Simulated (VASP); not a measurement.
Set up this calculation in VASP 6.6.1, as the native input.

* Task: single point
* Functional: PBE
* Potentials or basis: VASP PAW PBE potentials, release 64 (B, N, As)
* Cutoff: 520 eV
* k mesh: 14 × 14 × 10
* Occupations: gaussian, width 0.1 eV
* Spin: no spin polarisation
* Dipole correction: no
* Further INCAR settings: ALGO = Fast; EDIFF = 1e-07; NBANDS = 16

The structure of B2AsN lies in POSCAR:

```
B2AsN
1.0
    2.9930367627      0.0000000000      0.0000000000
    0.0000000000      2.9930367627      0.0000000000
    0.0000000000      0.0000000000      4.3705299690
B N As
2 1 1
Direct
    0.5000000000      0.0000000000      0.7336134469
    0.0000000000      0.5000000000      0.2663865531
    0.0000000000      0.0000000000      0.0000000000
    0.5000000000      0.5000000000      0.5000000000
```

The cell comes from a database or a generator and needn't be the stable form of this composition.

The cell isn't the ideal one: P replaced by N, lengths x 0.945, strained and moved within the space group.

One way to write it, as run:

INCAR

```
SYSTEM = B2AsN
ALGO = Fast
EDIFF = 1E-7
ENCUT = 520
GGA = PE
ISIF = 2
ISMEAR = 0
LASPH = .True.
LCHARG = .False.
LREAL = .False.
LWAVE = .False.
NBANDS = 16
NELM = 100
PREC = Accurate
SIGMA = 0.1
```

KPOINTS

```
k-points
0
Gamma
  14 14 10
  0 0 0
```

Potentials or basis: VASP PAW PBE potentials, release 64 (B, N, As).

Launch:

```bash
$ cat potpaw_PBE.64/B/POTCAR potpaw_PBE.64/N/POTCAR potpaw_PBE.64/As/POTCAR > POTCAR
$ mpirun -np 1 vasp_std > vasp.out
```

Results of the run:

```json
{
 "Pressure": "25.5 GPa",
 "Largest force": "9.063 eV/Å",
 "Band gap on the k mesh": "none (metal or under the smearing width)"
}
```

Caveat: so large a pressure means that the cell lies far from this level's equilibrium, or that cutoff or potentials fall short; forces of over 1 eV/Å show positions far from the minimum, so gaps and moduli don't describe the material at rest.

Run time: 98 s on 1 thread of Intel(R) Xeon(R) Platinum 8488C (Sapphire Rapids) (shared host), peak memory 0.25 GiB.
